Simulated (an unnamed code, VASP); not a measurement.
# TiSnSeS in two plane-wave programs, part 2 of 2

Wanted: the spread between two codes on one cell, functional and k mesh. Of the first pair: The structure shown is the start of the unnamed-code relaxation below; VASP solves that cell, so the two are compared at the walk's first step.

VASP 6.6.1 and the unnamed code.

So far: The starting structure; the unnamed code: relaxation, RPBE; VASP: single point, RPBE, start cell, pair 1.

### 3. VASP: single point, RPBE, start cell, pair 1 (continued)

Level of this step: RPBE, no spin polarisation; plane waves and PAW (Sn_d, Se, Ti_sv, S) (VASP).

Numbers of over 12 decimals in the logs are rounded to 6 here.

OUTCAR, selected parts (step 3):

```text
ion  position               nearest neighbor table
   1  0.000  0.000  0.265-   4 2.72   2 2.86   2 2.86
   2  0.398  0.500  0.275-   1 2.86   1 2.86
   3  0.536  0.500  0.368-   4 2.76   4 2.76
   4  0.897  0.000  0.354-   1 2.72   3 2.76   3 2.76

  LATTYP: Found a simple orthorhombic cell.
 ALAT       =     4.1902470000
 B/A-ratio  =     1.1518528621
 C/A-ratio  =     7.1572007569

 Subroutine GETGRP returns: Found  2 space group operations
 (whereof  2 operations were pure point group operations)

The static configuration has the point symmetry C_1h.

 Found      9 irreducible k-points:

   k-points           NKPTS =      9   k-points in BZ     NKDIM =      9   number of bands    NBANDS=     25

   dimension x,y,z NGX =    32 NGY =   28 NGZ =  196
   dimension x,y,z NGXF=    64 NGYF=   56 NGZF=  392

   ENCUT  =  400.0 eV  29.40 Ry    5.42 a.u.   7.87  6.83 48.91*2*pi/ulx,y,z

   NELECT =      38.0000    total number of electrons

 k-points in reciprocal lattice and weights: Automatic mesh
   0.00000000  0.00000000  0.00000000       0.040
   0.20000000  0.00000000  0.00000000       0.080
   0.40000000  0.00000000  0.00000000       0.080
   0.00000000  0.20000000  0.00000000       0.080
   0.20000000  0.20000000  0.00000000       0.160
   0.40000000  0.20000000  0.00000000       0.160
   0.00000000  0.40000000  0.00000000       0.080
   0.20000000  0.40000000  0.00000000       0.160
   0.40000000  0.40000000  0.00000000       0.160

 dipolmoment           0.000000      0.000000     -0.082190 electrons x Angstroem

 average (electrostatic) potential at core
       1-109.5269       2 -60.2830       3 -83.9293       4 -93.7404

 E-fermi :  -1.6163

 k-point     1 :       0.0000    0.0000    0.0000
  band No.  band energies     occupation
    ...
     16      -4.2571      2.00000
     17      -3.9531      2.00000
     18      -3.7976      2.00000
     19      -1.6756      1.53189
     20      -1.5987      0.82579
     21      -1.4297      0.04678
     22      -1.3450      0.00875
     23      -0.9063      0.00000
     24      -0.8953      0.00000
     25      -0.0787      0.00000

 k-point     2 :       0.2000    0.0000    0.0000
  band No.  band energies     occupation
    ...
     15      -4.6928      2.00000
     16      -4.3620      2.00000
     17      -3.9519      2.00000
     18      -3.4205      2.00000
     19      -1.6957      1.66074
     20      -1.5137      0.22755
     21      -1.4324      0.04928
     22      -1.0980      0.00006
     23      -0.8752      0.00000
     24      -0.7226      0.00000
    ...

 k-point     3 :       0.4000    0.0000    0.0000
  band No.  band energies     occupation
    ...
     14      -4.8607      2.00000
     15      -4.6396      2.00000
     16      -4.2015      2.00000
     17      -3.8879      2.00000
     18      -2.9043      2.00000
     19      -1.5613      0.49951
     20      -1.4398      0.05692
     21      -1.4077      0.03035
     22      -1.1824      0.00034
     23      -0.7972      0.00000
    ...

  Total       -5.5818921     -6.4737025     -4.6357993      0.0000000      0.0000000      0.1028805
  in kB      -14.7445982    -17.1003201    -12.2454891      0.0000000      0.0000000      0.2717594
  external PRESSURE =     -14.6968025 kB  Pullay stress =       0.0000000 kB

  energy-cutoff  :      400.00
  volume of cell :      606.54
      direct lattice vectors                 reciprocal lattice vectors
     4.826548000  0.000000000  0.000000000     0.207187414  0.000000000  0.000000000
     0.000000000  4.190247000  0.000000000     0.000000000  0.238649416  0.000000000
     0.000000000  0.000000000 29.990439000     0.000000000  0.000000000  0.033343960

 POSITION                                       TOTAL-FORCE (eV/Angst)
 -----------------------------------------------------------------------------------
      0.00000      0.00000      7.94396         0.109044      0.000000      0.512213
      1.92203      2.09512      8.23391         0.005240      0.000000      0.957028
      2.58725      2.09512     11.03917         0.970769      0.000000     -2.157674
      4.32893      0.00000     10.61826        -1.085054      0.000000      0.688432
 -----------------------------------------------------------------------------------
    total drift:                                0.001309      0.001076      0.002655

  FREE ENERGIE OF THE ION-ELECTRON SYSTEM (eV)
  ---------------------------------------------------
  free  energy   TOTEN  =       -17.7694376752 eV

  energy  without entropy=      -17.6895996317  energy(sigma->0) =      -17.72951865

 vacuum level on the upper side and lower side of the slab         1.133         1.868

 total charge
# of ion       s       p       d       tot
------------------------------------------
    1        1.362   0.688   9.973  12.023
    2        1.465   2.303   0.015   3.782
    3        2.104   5.986   1.895   9.985
    4        1.339   2.309   0.000   3.648
--------------------------------------------------
tot          6.270  11.286  11.882  29.437

[... 3 further parts left out ...]
```

This run has no spin polarisation, so a moment on Ti, if there is one, isn't seen.

### 4. Differences

Known differences besides the potentials themselves: the unnamed code cuts the interaction across the vacuum, VASP repeats the sheet with a dipole correction (LDIPOL); the data sets hold 48 valence electrons in the unnamed code (on its default PAW (the set named soft_2) files) and 38 in VASP; the cutoff is 420 eV in the unnamed code and 400 eV in VASP; the unnamed code makes its cores anew for this functional, VASP keeps those of its PBE data sets. Total energies have different zeros and are not compared.

Forces (eV/Å; atoms numbered as in POSCAR):

```
atom       unnamed x, y, z          VASP x, y, z
 Sn1   0.121, 0.000, 0.513   0.109, 0.000, 0.512
 Se2  -0.003, 0.000, 0.959   0.005, 0.000, 0.957
 Ti3  0.971, 0.000, -2.160  0.971, 0.000, -2.158
  S4  -1.088, 0.000, 0.688  -1.085, 0.000, 0.688
```

The forces differ by 4.4 meV/Å r.m.s., which is 0.5 % of the r.m.s. force of 0.839 eV/Å (both taken over all components). Where the cell holds vacuum, a pressure given here is an average over it and none of the material.

### 5. The unnamed code: relaxation, RPBE

This run makes the geometry at which the two programs are then compared.

The structure compared here is the end of the unnamed-code relaxation.

This is the run of step 2 again, met here at its other cell.

### 6. VASP: single point, RPBE, relaxed cell, pair 2

The same cell, functional, mesh and smearing now go to VASP, with its own data sets.

The input, INCAR:

```
SYSTEM = TiSnSeS
PREC = Accurate
ENCUT = 400
EDIFF = 1E-06
NELM = 120
ISMEAR = -1
SIGMA = 0.05
LREAL = .FALSE.
ALGO = Normal
GGA = RP
NBANDS = 25
LASPH = .TRUE.
LORBIT = 11
LWAVE = .FALSE.
LCHARG = .FALSE.
ISIF = 2
LDIPOL = .TRUE.
IDIPOL = 3
DIPOL = 0.5 0.5 0.315
LVHAR = .TRUE.
GGA_COMPAT = .FALSE.
NELMDL = -8
KPAR = 2
```

The input, POSCAR:

```
TiSnSeS
1.0
    5.4406494685      0.0000000000      0.0000000000
    0.0000000000      4.0608610758      0.0000000000
    0.0000000000      0.0000000000     29.9904388198
Sn Se Ti S
1 1 1 1
Direct
    0.9581936884      0.0000000000      0.2831513427
    0.3819702717      0.5000000000      0.2767999371
    0.6796869102      0.5000000000      0.3337150472
    0.8113143797      0.0000000000      0.3679123296
```

The input, KPOINTS:

```
Automatic mesh
0
Gamma
5 5 1
0 0 0
```

The projector-augmented-wave data sets are Sn_d, Se, Ti_sv and S (PBE family, release 64).

Started as:

```console
mpirun -np 2 vasp_std
```

Output:

```text
[banner, memory and clock lines left out]
running    2 mpi-ranks, on    1 nodes
[...]
[... a notice as in an earlier step ...]

 LDA part: xc-table for (Slater+PW92), standard interpolation
 POSCAR, INCAR and KPOINTS ok, starting setup
[...]
entering main loop
       N       E                     dE             d eps       ncg     rms          rms(c)
DAV:   1     0.242389641208E+03    0.24239E+03   -0.14829E+04   626   0.913E+02
DAV:   2     0.153403635425E+02   -0.22705E+03   -0.22347E+03   575   0.258E+02
DAV:   3    -0.201213123777E+02   -0.35462E+02   -0.35251E+02   744   0.972E+01
DAV:   4    -0.225310038936E+02   -0.24097E+01   -0.24022E+01   667   0.229E+01
[...]
DAV:  27    -0.197946289242E+02   -0.36987E-05   -0.13273E-07   370   0.109E-03    0.293E-04
DAV:  28    -0.197946310288E+02   -0.21046E-05   -0.40220E-08   356   0.781E-04    0.106E-04
DAV:  29    -0.197946319250E+02   -0.89623E-06   -0.22153E-08   351   0.429E-04
   1 F= -.19794632E+02 E0= -.19786585E+02  d E =-.160947E-01
```

From OUTCAR (step 6):

```text
  Total       -0.0455667     -0.0850548     -0.0934548      0.0000000      0.0000000      0.0339915
  in kB       -0.1101809     -0.2056637     -0.2259751      0.0000000      0.0000000      0.0821920
  external PRESSURE =      -0.1806066 kB  Pullay stress =       0.0000000 kB

 POSITION                                       TOTAL-FORCE (eV/Angst)
 -----------------------------------------------------------------------------------
      5.21320      0.00000      8.49183        -0.006573      0.000000      0.009098
      2.07817      2.03043      8.30135        -0.011498      0.000000     -0.017567
      3.69794      2.03043     10.00826         0.007222      0.000000      0.007263
      4.41408      0.00000     11.03385         0.010849      0.000000      0.001206
 -----------------------------------------------------------------------------------
    total drift:                               -0.000430      0.000000     -0.000659

  FREE ENERGIE OF THE ION-ELECTRON SYSTEM (eV)
  ---------------------------------------------------
  free  energy   TOTEN  =       -19.7946319250 eV

  energy  without entropy=      -19.7785372522  energy(sigma->0) =      -19.78658459

[... 1 part as in an earlier step ...]

[... 2 further parts left out ...]
[key lines of the parts left out:]
E-fermi :  -2.7247
```

### 7. Differences

What differs besides the data sets and the points named for the pairs above, as far as they apply: the data sets hold 48 valence electrons in the unnamed code (on its default PAW (the set named soft_2) files) and 38 in VASP. Total energies have different zeros and are not compared.

The largest component of a force difference here is 14 meV/Å. Where the cell holds vacuum, a pressure given here is an average over it and none of the material.

### 8. Results

```json
{
 "r.m.s. force difference (single point, RPBE, start cell, pair 1)": "0.52 % of the r.m.s. force",
 "r.m.s. force difference (single point, RPBE, relaxed cell, pair 2)": "6.7 meV/Å"
}
```

What this shows: The r.m.s. force difference is 6.7 meV/Å (single point, RPBE, relaxed cell, pair 2), within the 12 meV/Å picked in this series as the mark of a large difference. The data sets hold unlike numbers of valence electrons (48 in the unnamed code and 38 in VASP), so part of the differences may come from the potentials. Such differences can come from data sets, numerical settings and the points named under the comparisons, not from the functional's error against experiment.

[Lines on the potential files, build, host, timing and source positions are cut from VASP's logs without a mark.]

[Logs are printed without paths, hosts, clocks, repeated set-up lines and the standing remarks that a program may print on its own settings, such as how far it seeks lower states.]

[Hosts, paths, dates, database ids (printed as entryN), source tags and the programs' standing remarks are cut or masked in the printed files.]

[VASP runs that did not converge can be left out without a line of their own.]
